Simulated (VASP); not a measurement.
Set up this calculation in VASP 6.6.1, as the native input.

| Item | Value |
| --- | --- |
| Task | single point |
| Functional | PBEsol |
| Potentials or basis | VASP PAW PBE potentials, release 64 (Ni, S) |
| Cutoff | 520 eV |
| k mesh | 6 × 6 × 4 |
| Occupations | gaussian, width 0.05 eV |
| Spin | collinear spin, zero start |
| Starting moments | [0.0, -0.0, -0.0, -0.0] μB |
| Dipole correction | no |
| Further INCAR settings | ALGO = Fast; EDIFF = 1e-07; NBANDS = 28 |

The structure of NiS lies in POSCAR:

```
NiS
1.0
    3.4250012100      0.0000000000      0.0000000000
   -1.7125006100      2.9661380600      0.0000000000
    0.0000000000      0.0000000000      5.3399998700
Ni S
2 2
Direct
    0.0000000000      0.0000000000      0.0000000000
    0.0000000000      0.0000000000      0.5000000000
    0.3333333333      0.6666666667      0.2500000000
    0.6666666667      0.3333333333      0.7500000000
```

These files were run (other wordings do the same):

INCAR

```
  ALGO = Fast
  EDIFF = 1E-7
  ENCUT = 520
  GGA = PS
  ISIF = 2
  ISMEAR = 0
  ISPIN = 2
  LASPH = True
  LCHARG = False
  LMAXMIX = 4
  LORBIT = 11
  LREAL = False
  LWAVE = False
  MAGMOM = 0 0 0 0
  NBANDS = 28
  NELM = 150
  PREC = Accurate
  SIGMA = 0.05
```

KPOINTS

```
k-points
0
Gamma
  6 6 4
```

Potentials or basis: VASP PAW PBE potentials, release 64 (Ni, S).

Run with:

```console
$ cat potpaw_PBE.64/Ni/POTCAR potpaw_PBE.64/S/POTCAR > POTCAR
$ mpirun -np 1 vasp_std > vasp.out
```

Results of the run:

The pressure is -8.5 GPa and the band gap on the k mesh is none (metal or under the smearing width). The net moment is 0.00 μB per cell. The valence electrons inside the program's atomic spheres are Ni 9.25; S 3.61.

Caveat: the PAW data sets were made with another functional, which shifts forces and pressure a little.

Wall time 96 s on 1 thread of Intel(R) Xeon(R) Platinum 8375C CPU @ 2.90GHz (Ice Lake) (shared host), peak memory 0.21 GiB.
